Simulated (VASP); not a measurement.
# Si15C15O (a cell with a defect) in VASP: notebook

Runs on Si15C15O (a cell with a defect). Level: PBE. Tasks: relaxation of the atoms.

Program: VASP 6.6.1. These are calculated values, not measurements. Logs are shortened: lines on timing, memory, paths and dates and some standing lists are left out, and cuts for length are marked.

### 1 The cell of the first run

The cell holds a defect, 31 atoms: a = 7.586 Å, b = 7.586 Å, c = 7.586 Å, α = 109.47°, β = 109.47°, γ = 109.47°.

### 2 Relaxation of the atoms, PBE

Input file INCAR:

```
PREC = Accurate
ENCUT = 520
EDIFF = 1E-7
ISMEAR = 0
SIGMA = 0.01
LREAL = Auto
LASPH = T
NELM = 120
ALGO = Normal
ISIF = 2
LWAVE = F
LCHARG = F
GGA = PE
IBRION = 2
NSW = 100
EDIFFG = -0.03
NELECT = 128.0
GGA_COMPAT = F
NELMIN = 4
```

Input file KPOINTS:

```
Automatic mesh
0
Gamma
  1 1 1
  0.25 0.25 0.25
```

Input file POSCAR:

```
Si15C15O
1.0
   -4.3797050000      4.3797050000     -4.3797050000
    4.3797050000      4.3797050000      4.3797050000
    4.3797050000     -4.3797050000     -4.3797050000
Si O C
15 1 15
Direct
    0.0000000000      0.0000000000      0.7500000000
    0.0000000000      0.2500000000      0.5000000000
    0.0000000000      0.5000000000      0.2500000000
    0.0000000000      0.7500000000      0.0000000000
    0.2500000000      0.0000000000      0.5000000000
    0.2500000000      0.5000000000      0.0000000000
    0.2500000000      0.7500000000      0.7500000000
    0.5000000000      0.0000000000      0.2500000000
    0.5000000000      0.2500000000      0.0000000000
    0.5000000000      0.5000000000      0.7500000000
    0.5000000000      0.7500000000      0.5000000000
    0.7500000000      0.0000000000      0.0000000000
    0.7500000000      0.2500000000      0.7500000000
    0.7500000000      0.5000000000      0.5000000000
    0.7500000000      0.7500000000      0.2500000000
    0.0000000000      0.0000000000      0.0000000000
    0.0000000000      0.2500000000      0.7500000000
    0.0000000000      0.5000000000      0.5000000000
    0.0000000000      0.7500000000      0.2500000000
    0.2500000000      0.0000000000      0.7500000000
    0.2500000000      0.2500000000      0.5000000000
    0.2500000000      0.5000000000      0.2500000000
    0.2500000000      0.7500000000      0.0000000000
    0.5000000000      0.0000000000      0.5000000000
    0.5000000000      0.2500000000      0.2500000000
    0.5000000000      0.5000000000      0.0000000000
    0.5000000000      0.7500000000      0.7500000000
    0.7500000000      0.0000000000      0.2500000000
    0.7500000000      0.2500000000      0.0000000000
    0.7500000000      0.5000000000      0.7500000000
    0.7500000000      0.7500000000      0.5000000000
```

Potentials or basis: VASP PAW PBE potentials, release 64 (Si, O, C).

On the command line:

```sh
cat potpaw_PBE.64/Si/POTCAR potpaw_PBE.64/O/POTCAR potpaw_PBE.64/C/POTCAR > POTCAR
mpirun -np 1 vasp_std > vasp.out
```

OUTCAR:

```text
PREC = Accurate
   ENCUT = 520
   EDIFF = 1E-7
   ISMEAR = 0
   LREAL = Auto
   LASPH = T
   NELM = 120
   ISIF = 2
   GGA = PE
   IBRION = 2
   NSW = 100
   EDIFFG = -0.03
   NELECT = 128.0
   NELMIN = 4

 ion  position               nearest neighbor table
   1  0.000  0.000  0.750-  16 1.90  17 1.90  20 1.90  31 1.90   6 3.10   9 3.10  14 3.10  11 3.10
                             5 3.10   2 3.10   7 3.10   4 3.10  15 3.10  12 3.10  13 3.10
   2  0.000  0.250  0.500-  17 1.90  18 1.90  21 1.90  28 1.90   7 3.10  10 3.10  15 3.10   8 3.10
                             5 3.10   6 3.10   1 3.10   3 3.10  12 3.10  13 3.10  14 3.10
   3  0.000  0.500  0.250-  18 1.90  19 1.90  22 1.90  29 1.90   5 3.10  11 3.10  12 3.10   9 3.10
                             2 3.10   6 3.10   7 3.10   4 3.10  13 3.10  14 3.10  15 3.10
   4  0.000  0.750  0.000-  16 1.90  19 1.90  23 1.90  30 1.90   8 3.10  13 3.10  10 3.10  15 3.10
                             3 3.10   5 3.10   6 3.10   7 3.10  14 3.10   1 3.10  12 3.10
   5  0.250  0.000  0.500-  19 1.90  20 1.90  21 1.90  24 1.90  10 3.10  13 3.10   3 3.10  15 3.10
                             7 3.10   8 3.10   9 3.10   1 3.10   4 3.10  11 3.10   2 3.10
   6  0.250  0.500  0.000-  17 1.90  22 1.90  23 1.90  26 1.90   8 3.10  15 3.10   1 3.10  13 3.10
                             7 3.10   3 3.10   9 3.10  10 3.10   2 3.10  11 3.10   4 3.10
   7  0.250  0.750  0.750-  18 1.90  20 1.90  23 1.90  27 1.90   9 3.10  12 3.10   2 3.10  14 3.10
                             4 3.10   5 3.10   6 3.10   8 3.10   1 3.10   3 3.10  10 3.10  11 3.10
   8  0.500  0.000  0.250-  23 1.90  24 1.90  25 1.90  28 1.90   2 3.10  14 3.10   6 3.10   4 3.10
                             9 3.10  11 3.10  12 3.10  13 3.10   7 3.10   5 3.10  15 3.10
   9  0.500  0.250  0.000-  20 1.90  25 1.90  26 1.90  29 1.90   3 3.10  15 3.10   7 3.10   1 3.10
[... 15 lines left out ...]
  18  0.000  0.500  0.500-   2 1.90   3 1.90   7 1.90  14 1.90
  19  0.000  0.750  0.250-   3 1.90   4 1.90   5 1.90  15 1.90
  20  0.250  0.000  0.750-   1 1.90   5 1.90   7 1.90   9 1.90
  21  0.250  0.250  0.500-   2 1.90   5 1.90  10 1.90
  22  0.250  0.500  0.250-   3 1.90   6 1.90  11 1.90
  23  0.250  0.750  0.000-   4 1.90   6 1.90   7 1.90   8 1.90
  24  0.500  0.000  0.500-   5 1.90   8 1.90  11 1.90  13 1.90
  25  0.500  0.250  0.250-   8 1.90   9 1.90  14 1.90
  26  0.500  0.500  0.000-   6 1.90   9 1.90  10 1.90  15 1.90
  27  0.500  0.750  0.750-   7 1.90  10 1.90  11 1.90  12 1.90
  28  0.750  0.000  0.250-   2 1.90   8 1.90  12 1.90  15 1.90
  29  0.750  0.250  0.000-   3 1.90   9 1.90  12 1.90  13 1.90
  30  0.750  0.500  0.750-   4 1.90  10 1.90  13 1.90  14 1.90
  31  0.750  0.750  0.500-   1 1.90  11 1.90  14 1.90  15 1.90

  LATTYP: Found a body centered cubic cell.
 ALAT       =     8.7594100000

  Lattice vectors:

 A1 = (  -4.3797050000,   4.3797050000,  -4.3797050000)
 A2 = (   4.3797050000,   4.3797050000,   4.3797050000)
 A3 = (   4.3797050000,  -4.3797050000,  -4.3797050000)

Analysis of symmetry for initial positions (statically):
=====================================================================
 Subroutine PRICEL returns:
 Original cell was already a primitive cell.

 Routine SETGRP: Setting up the symmetry group for a
 body centered cubic supercell.

[... 188 lines left out ...]
 maximum number of plane-waves:      9024
 NGX is ok and might be reduce to    56
   NGX = 29   NGY = 29   NGZ = 29

--------------------------------------- Ionic step        1  -------------------------------------------

 number of electron     127.9999990 magnetization

 Free energy of the ion-electron system (eV)
  ---------------------------------------------------
  ext. energy  EPLUGINS =         0.00000000
  ---------------------------------------------------
  free energy    TOTEN  =      -208.35992317 eV

  energy without entropy =     -208.35992317  energy(sigma->0) =     -208.35992317

------------------------ aborting loop because EDIFF is reached ----------------------------------------

  FORCE on cell =-STRESS in cart. coord.  units (eV):
  Direction    XX          YY          ZZ          XY          YZ          ZX
  --------------------------------------------------------------------------------------
  -------------------------------------------------------------------------------------
  Total       17.8575179     17.8575179     17.8575179     -1.9798545      1.9798545      1.9798545
  in kB       85.1406787     85.1406787     85.1406787     -9.4395066      9.4395066      9.4395066
  external PRESSURE =      85.1406787 kB  Pullay stress =       0.0000000 kB
[... 176 lines left out ...]
  FREE ENERGIE OF THE ION-ELECTRON SYSTEM (eV)
  ---------------------------------------------------
  free  energy   TOTEN  =      -209.9771192006 eV

  energy  without entropy=     -209.9771192006  energy(sigma->0) =     -209.97711920

[... ionic steps 4 to 9 ...]

--------------------------------------- Ionic step       10  -------------------------------------------

 number of electron     128.0000001 magnetization

------------------------ aborting loop because EDIFF is reached ----------------------------------------
[... 125 lines left out ...]
--------------------------------------- Ionic step       12  -------------------------------------------

 number of electron     128.0000001 magnetization

 Free energy of the ion-electron system (eV)
  ---------------------------------------------------
  ext. energy  EPLUGINS =         0.00000000
  ---------------------------------------------------
  free energy    TOTEN  =      -210.39023444 eV

  energy without entropy =     -210.39023444  energy(sigma->0) =     -210.39023444

 E-fermi :   8.6834     XC(G=0): -11.1126

 val. band max:        8.6062754092   @ k =   0.2500   0.2500   0.2500
 cond. band min:       9.8897279655   @ k =   0.2500   0.2500   0.2500
 fundamental gap:      1.2834525562
 Fermi energy:         8.6834494787

 k-point     1 :       0.2500    0.2500    0.2500
  band No.  band energies     occupation
      1     -13.3379      2.00000
      2      -6.8882      2.00000
      3      -6.8882      2.00000
      4      -6.7012      2.00000
      5      -5.9709      2.00000
      6      -4.4392      2.00000
[... 68 lines left out ...]
     75      11.8287      0.00000
     76      12.0008      0.00000
 [bands above 76 left out]

------------------------ aborting loop because EDIFF is reached ----------------------------------------

  FORCE on cell =-STRESS in cart. coord.  units (eV):
  Direction    XX          YY          ZZ          XY          YZ          ZX
  --------------------------------------------------------------------------------------
  -------------------------------------------------------------------------------------
  Total       23.5511500     23.5511500     23.5511500      0.6610573     -0.6610573     -0.6610573
  in kB      112.2866518    112.2866518    112.2866518      3.1517743     -3.1517743     -3.1517743
  external PRESSURE =     112.2866518 kB  Pullay stress =       0.0000000 kB
[... 46 lines left out ...]
  FREE ENERGIE OF THE ION-ELECTRON SYSTEM (eV)
  ---------------------------------------------------
  free  energy   TOTEN  =      -210.3902344355 eV

  energy  without entropy=     -210.3902344355  energy(sigma->0) =     -210.39023444

 reached required accuracy - stopping structural energy minimisation
```

OSZICAR:

```text
N       E                     dE             d eps       ncg     rms          rms(c)
DAV:   1     0.439565174732E+03    0.43957E+03   -0.59244E+04   160   0.145E+03
DAV:   2    -0.192516488182E+03   -0.63208E+03   -0.59283E+03   192   0.248E+02
DAV:   3    -0.239485115991E+03   -0.46969E+02   -0.46457E+02   192   0.643E+01
[... 142 lines left out ...]
DAV:   2    -0.210390241562E+03   -0.29934E-04   -0.54755E-04   192   0.768E-02    0.200E-02
DAV:   3    -0.210390234785E+03    0.67765E-05   -0.24807E-05   192   0.189E-02    0.105E-02
DAV:   4    -0.210390234283E+03    0.50190E-06   -0.95124E-06   184   0.105E-02    0.423E-03
DAV:   5    -0.210390234401E+03   -0.11770E-06   -0.11443E-06   176   0.371E-03    0.190E-03
DAV:   6    -0.210390234435E+03   -0.34297E-07   -0.20284E-07   120   0.157E-03
  12 F= -.21039023E+03 E0= -.21039023E+03  d E =-.298432E-03
```

CONTCAR:

```text
Si15C15O
   1.00000000000000
    -4.3797050000000004    4.3797050000000004   -4.3797050000000004
     4.3797050000000004    4.3797050000000004    4.3797050000000004
     4.3797050000000004   -4.3797050000000004   -4.3797050000000004
  Si              O               C
    15     1    15
Direct
     0.9984191870024548    0.9984191870024548    0.7427703812768834
     0.0097910260914661    0.2516792315959796    0.5017458891162770
     0.0097910260914661    0.5017458891162770    0.2516792315959796
     0.9984191870024548    0.7427703812768834    0.9984191870024548
     0.2516792315959796    0.0097910260914661    0.5017458891162770
     0.2516792315959796    0.5017458891162770    0.0097910260914661
[... 23 lines left out ...]
     0.7511713221788878    0.5014496720262784    0.7511713221788878
     0.7511713221788878    0.7511713221788878    0.5014496720262784

  0.00000000E+00  0.00000000E+00  0.00000000E+00
  0.00000000E+00  0.00000000E+00  0.00000000E+00
  0.00000000E+00  0.00000000E+00  0.00000000E+00
  0.00000000E+00  0.00000000E+00  0.00000000E+00
  0.00000000E+00  0.00000000E+00  0.00000000E+00
  0.00000000E+00  0.00000000E+00  0.00000000E+00
[... 23 lines left out ...]
  0.00000000E+00  0.00000000E+00  0.00000000E+00
  0.00000000E+00  0.00000000E+00  0.00000000E+00
```

Wall time 7.8 min (1 thread of Oxide Virtual Turin-like, shared host); peak memory 0.42 GiB.

What came out:

```yaml
Free_energy: -210.3902 eV
Energy_gained_by_relaxing: 65.5 meV/atom
Ionic_steps: 12
Largest_force_after_relaxing: 0.021 eV/Å
```

Forces on the atoms (eV/Å):
```
Si   0.000 -0.006  0.000
Si  -0.001  0.007 -0.002
Si  -0.001  0.002 -0.007
Si   0.000  0.000  0.006
Si   0.002  0.007  0.001
Si   0.002 -0.001 -0.007
Si   0.020 -0.004  0.004
Si   0.007  0.002  0.001
Si   0.007 -0.001 -0.002
Si   0.000  0.001  0.000
Si   0.000  0.000 -0.001
Si  -0.006  0.000  0.000
Si  -0.004 -0.004 -0.020
Si   0.001  0.000  0.000
Si  -0.004  0.020  0.004
O   -0.010 -0.010  0.010
C    0.001  0.005  0.001
C    0.011 -0.006  0.006
C    0.001 -0.001 -0.005
C   -0.001  0.005 -0.001
C   -0.004  0.000  0.004
C   -0.004 -0.004  0.000
C   -0.001  0.001 -0.005
C   -0.006 -0.006 -0.011
C    0.000 -0.004  0.004
C   -0.006  0.011  0.006
C   -0.001 -0.006  0.006
C    0.005 -0.001 -0.001
C    0.005  0.001  0.001
C   -0.006 -0.006  0.001
C   -0.006 -0.001  0.006
```

Step by step:
```
step  energy change (eV)  largest force (eV/Å)  pressure (GPa)
   1              0.0000                2.6998            8.51
   2             -0.9416                2.6020           11.59
   3             -1.6172                1.7329            9.60
   4             -1.8799                1.0353           10.28
   5             -1.9157                0.6607           10.69
   6             -2.0174                0.1722           11.07
   7             -2.0187                0.2012           11.13
   8             -2.0230                0.2653           11.30
   9             -2.0291                0.0635           11.21
  10             -2.0297                0.0628           11.23
  11             -2.0300                0.0314           11.22
  12             -2.0303                0.0207           11.23
```

Final structure:
```xyz
31
Lattice="-4.3797 4.3797 -4.3797 4.3797 4.3797 4.3797 4.3797 -4.3797 -4.3797" Properties=species:S:1:pos:R:3 pbc="T T T"
Si    3.2531    5.4924   -3.2531
Si    3.2569   -1.0523   -1.1381
Si    3.2569    1.1381    1.0523
Si    3.2531    3.2531   -5.4924
Si    1.1381   -1.0523   -3.2569
Si    1.1381    3.2569    1.0523
Si    5.4735    1.0965   -1.0965
Si   -1.0523    1.1381   -3.2569
Si   -1.0523    3.2569   -1.1381
Si    3.2653    1.0496   -3.2653
Si    3.2653    3.2653   -1.0496
Si    5.4924    3.2531   -3.2531
Si    1.0965    1.0965   -5.4735
Si    1.0496    3.2653   -3.2653
Si    1.0965    5.4735   -1.0965
O     4.2012    4.2012   -4.2012
C     0.0236    2.1549   -6.5863
C     4.3880    0.0232   -0.0232
C     0.0236    6.5863   -2.1549
C     6.5863    2.1549   -0.0236
C     2.2909   -0.0941   -2.2909
C     2.2909    2.2909    0.0941
C     6.5863    0.0236   -2.1549
C     0.0232    0.0232   -4.3880
C    -0.0941    2.2909   -2.2909
C     0.0232    4.3880   -0.0232
C     4.3836    2.1962   -2.1962
C     2.1549    6.5863   -0.0236
C     2.1549    0.0236   -6.5863
C     2.1962    2.1962   -4.3836
C     2.1962    4.3836   -2.1962
```

Caveat: the k points lie up to 1.01 Å⁻¹ apart, too coarse for converged energies, forces and pressures; the cell carries a net charge on a neutralising background, which shifts energy and pressure; the cell is charged against a uniform background, so pressure and absolute levels hang on convention.

[end of part 1 of 2]
